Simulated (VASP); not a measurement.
# A vacancy on the O site in a supercell of HfO2, part 3 of 3

Wanted: what a vacancy on the O site costs in HfO2 and how the lattice relaxes round it. The start is a cell from a database of measured crystal structures.

VASP 6.6.1, plane waves and PAW; the level of theory is named at each step.

So far. Step 8 (Relaxing the defect, charge 0): The run ended after 30 ionic steps, 0.399 eV below its first step, once the forces on the free atoms met EDIFFG = -0.03. Step 8 (Relaxing the defect, charge 0): The 4 first neighbours (Hf) lie 2.17 Å from the site in the perfect crystal and 2.14 Å on average after the relaxation (-1.5 %).

### Step 10. Relaxing the defect, charge 2

This cell carries charge +2, set by NELECT and balanced by a uniform background.

Input file INCAR:

```
SYSTEM = Hf36O71
PREC = Normal
ENCUT = 400
EDIFF = 1E-05
NELM = 120
ISMEAR = 0
SIGMA = 0.05
LREAL = Auto
ALGO = Fast
GGA = PS
NELECT = 568
NBANDS = 368
LASPH = .TRUE.
LORBIT = 11
LWAVE = True
LCHARG = .FALSE.
NCORE = 4
IBRION = 2
NSW = 50
ISIF = 2
EDIFFG = -0.03
POTIM = 0.4
MAXMIX = 40
ISYM = 0
```

Input file POSCAR:

```
Hf36O71
1.0
    0.0000000000     10.0368597064     10.0368597064
    7.5276447798      0.0000000000      7.5276447798
    7.5276447798      7.5276447798      0.0000000000
Hf O
36 71
Direct
    0.0000000000      0.0000000000      0.0000000000
    0.0000000000      0.0000000000      0.3333333300
    0.0000000000      0.0000000000      0.6666666700
    0.0000000000      0.3333333300      0.0000000000
    0.0001366300      0.3312297600      0.3325019100
    0.0000000000      0.3333333300      0.6666666700
    0.0000000000      0.6666666700      0.0000000000
    0.0000000000      0.6666666700      0.3333333300
[... 1 atom line left out ...]
    0.2500000000      0.0000000000      0.0000000000
    0.2446086800      0.0056835600      0.3360900200
    0.2500000000      0.0000000000      0.6666666700
    0.2485554200      0.3359268400      0.9953580200
    0.2469817400      0.3346348200      0.3324663100
[... 1 atom line left out ...]
    0.2500000000      0.6666666700      0.0000000000
[... 2 atom lines left out ...]
    0.5000000000      0.0000000000      0.0000000000
    0.5000000000      0.0000000000      0.3333333300
[... 1 atom line left out ...]
    0.5000000000      0.3333333300      0.0000000000
[... 14 atom lines left out ...]
    0.1875000000      0.2500000000      0.5833333300
    0.1875000000      0.2500000000      0.9166666700
    0.1875000000      0.5833333300      0.2500000000
[... 1 atom line left out ...]
    0.1875000000      0.5833333300      0.9166666700
    0.1875000000      0.9166666700      0.2500000000
    0.1875000000      0.9166666700      0.5833333300
[... 1 atom line left out ...]
    0.4375000000      0.2500000000      0.2500000000
[... 1 atom line left out ...]
    0.4375000000      0.2500000000      0.9166666700
[... 3 atom lines left out ...]
    0.4375000000      0.9166666700      0.2500000000
[... 1 atom line left out ...]
    0.4375000000      0.9166666700      0.9166666700
[... 9 atom lines left out ...]
    0.9375000000      0.2500000000      0.2500000000
    0.9375000000      0.2500000000      0.5833333300
[... 1 atom line left out ...]
    0.9375000000      0.5833333300      0.2500000000
    0.9375000000      0.5833333300      0.5833333300
[... 2 atom lines left out ...]
    0.9375000000      0.9166666700      0.5833333300
[... 1 atom line left out ...]
    0.0625000000      0.0833333300      0.0833333300
    0.0623466200      0.0822078400      0.4160466400
    0.0625000000      0.0833333300      0.7500000000
    0.0617852800      0.4149702600      0.0837417000
    0.0621724200      0.4191709600      0.4120640500
[... 1 atom line left out ...]
    0.0625000000      0.7500000000      0.0833333300
[... 2 atom lines left out ...]
    0.3123930300      0.0842834800      0.0827647000
    0.3167074700      0.0753215900      0.4182790100
[... 1 atom line left out ...]
    0.3114176800      0.4178716800      0.0834229800
    0.3125000000      0.4166666700      0.4166666700
    0.3125000000      0.4166666700      0.7500000000
[... 1 atom line left out ...]
    0.3125000000      0.7500000000      0.4166666700
[... 1 atom line left out ...]
    0.5625000000      0.0833333300      0.0833333300
[... 12 atom lines left out ...]
    0.8125000000      0.4166666700      0.4166666700
[... 3 atom lines left out ...]
    0.8125000000      0.7500000000      0.7500000000
```

Input file KPOINTS:

```
Automatic mesh
0
Gamma
1 2 2
0 0 0
```

Potentials, in the order of the species: Hf and O (PBE family, release 64).

The run is started by

```console
> mpirun -np 16 vasp_std
```

Wall time 17 min (16 MPI ranks of Intel Xeon 6975P-C (Granite Rapids), shared host); peak memory 4.3 GiB; 4.5 h of CPU time.

The steps of the relaxation (22 of 39):

```csv
step,energy less that of the first step (eV),largest force (eV/Å)
1,0.0000,5.6633
3,-2.9936,1.4885
5,-3.8880,1.6683
6,-4.2523,0.6177
8,-4.4674,0.5865
10,-4.5821,0.3151
12,-4.6316,0.2789
14,-4.6713,0.1960
15,-4.6762,0.2452
17,-4.7134,0.2738
19,-4.7421,0.1872
21,-4.7555,0.1574
23,-4.7620,0.0954
25,-4.7661,0.0747
26,-4.7685,0.0543
28,-4.7704,0.0441
30,-4.7714,0.0665
32,-4.7720,0.0362
34,-4.7723,0.0413
35,-4.7723,0.0381
37,-4.7726,0.0319
39,-4.7728,0.0267
```

The atoms that moved most (Å):

```csv
atom,dx,dy,dz,length
O82,0.059,-0.364,0.005,0.369
O73,0.005,-0.001,0.316,0.316
O84,-0.001,-0.002,-0.310,0.310
O75,0.002,0.309,0.013,0.309
O81,0.267,-0.029,-0.040,0.272
O76,-0.236,0.039,-0.014,0.239
O98,0.108,-0.130,-0.130,0.213
Hf11,-0.158,0.116,-0.079,0.211
```

This step gave:

- electronic cycles: 247
- electrons: 568
- free energy (TOTEN): -1148.0916 eV
- Fermi energy: 4.673 eV

The run ended after 39 ionic steps, 4.773 eV below its first step, once the forces on the free atoms met EDIFFG = -0.03.

The 4 first neighbours (Hf) lie 2.17 Å from the site in the perfect crystal and 2.33 Å on average after the relaxation (+7.4 %).

### Step 11. Formation energies

This step: point defect, PBEsol; plane waves and PAW (VASP 6.6.1).

Derived from the runs above.

Numbers from this step:

| Item | Value |
| --- | --- |
| formation energy of the neutral defect | 6.308 eV |
| gap of the perfect supercell, on its mesh | 3.723 eV |
| dielectric constant in the correction | 30.61 |
| host formation enthalpy | -3.647 eV/atom |

Formation energy by charge state (O from its element; gap 3.72 eV):

```csv
charge,at valence top (eV),at conduction bottom (eV),correction included (eV)
0,6.31,6.31,0.00
+2,-0.43,7.02,0.17
```

| Fermi level (eV) | lowest formation energy (eV) |
| --- | --- |
| 0.00 | -0.43 |
| 0.34 | 0.24 |
| 0.68 | 0.92 |
| 1.01 | 1.60 |
| 1.35 | 2.27 |
| 1.69 | 2.95 |
| 2.03 | 3.63 |
| 2.37 | 4.31 |
| 2.71 | 4.99 |
| 3.05 | 5.66 |
| 3.39 | 6.31 |
| 3.72 | 6.31 |

Levels and occupations at the first k-point; a full level shows 1, which is two electrons in a run without spin and one in a spin channel. The single-particle levels (eV, zero at the valence-band top of the host):

```csv
,conduction bottom,valence top
q = 0,3.72,0.00
q = +2,3.72,0.00
```

```csv
,occupation,energy (eV)
q = 0,1,2.55
```

The formation energy is the energy of the relaxed defect cell less that of the perfect cell, with each removed atom booked to its reference and each added atom taken from it. For charge q, q times the Fermi level (the perfect cell's valence-band top plus E_F) and an image-charge term are added.

References, in eV an atom: O -5.138 (O2 molecule) and Hf -10.542 (crystal P6_3/mmc). They were run at the supercell's cutoff and functional, without U, and count both elements from their own phases.

By charge state:

```csv
charge,"formation energy, Fermi level at the valence-band top (eV)",of which image charge (eV),shift of the far core potentials (eV),moment (μB),largest move from the displaced start (Å)
0,6.308,0.000,-0.060,no spin,0.13
+2,-0.432,0.174,-0.063,no spin,0.37
```

The image-charge term is the point-charge Madelung energy over a dielectric constant of 30.61 (electrons and ions), scaled by 1 − (1 − 1/ε)/3. The potential shift aligns the single-particle levels and is not added to the energies; levels within 0.4 eV of an edge, or in cells whose shift exceeds 0.2 eV, are left out, since at this cell size they may be band states; some may be the defect's own.

Levels between neighbouring charges run, above the valence-band top: (+2/0) at 3.37 eV. The gap of the perfect cell on its mesh is 3.72 eV; a level outside it means that one of its two charges is never the lower one for a Fermi level in the gap. Charges between those run are missing, so a level across them need not be a real transition.

### Step 12. Results

| Item | Value |
| --- | --- |
| formation energy at charge 0 | 6.308 eV |
| formation energy at charge +2 | -0.432 eV |
| gap of the perfect supercell, on its mesh | 3.72 eV |
| host formation enthalpy | -3.65 eV/atom |

A vacancy on the O site costs 6.31 eV at charge 0 and -0.43 eV at charge +2 with the Fermi level at the valence-band top, with every exchanged atom at the energy of its element. At charge 0: The 4 first neighbours (Hf) lie 2.17 Å from the site in the perfect crystal and 2.14 Å on average after the relaxation (-1.5 %). At charge +2: The 4 first neighbours (Hf) lie 2.17 Å from the site in the perfect crystal and 2.33 Å on average after the relaxation (+7.4 %). With the Fermi level at the valence-band top the lowest of the charge states run is +2, and at the conduction-band bottom 0. Semilocal functionals make the gap too small, so transition levels near the band edges are uncertain. Semilocal functionals overbind O2, which shifts every energy that exchanges oxygen. Where a line falls below zero the defect would form of itself and pin the Fermi level, or these elemental references lie outside the host's range of stability. The supercell of 108 atoms is small, so interactions between images remain.

[Lines on the potential files, build, host, timing and source positions are cut from VASP's logs without a mark.]

[Logs are printed without paths, hosts, clocks, repeated set-up lines and the standing remarks that a program may print on its own settings, such as how far it seeks lower states.]

[Hosts, paths, dates, database ids (printed as entryN), source tags and the programs' standing remarks are cut or masked in the printed files.]

[In band tables of VASP the shares of atoms and orbitals are scaled to a sum of 1 inside the atoms' spheres.]

[Runs that stopped without an error message from VASP are left out.]
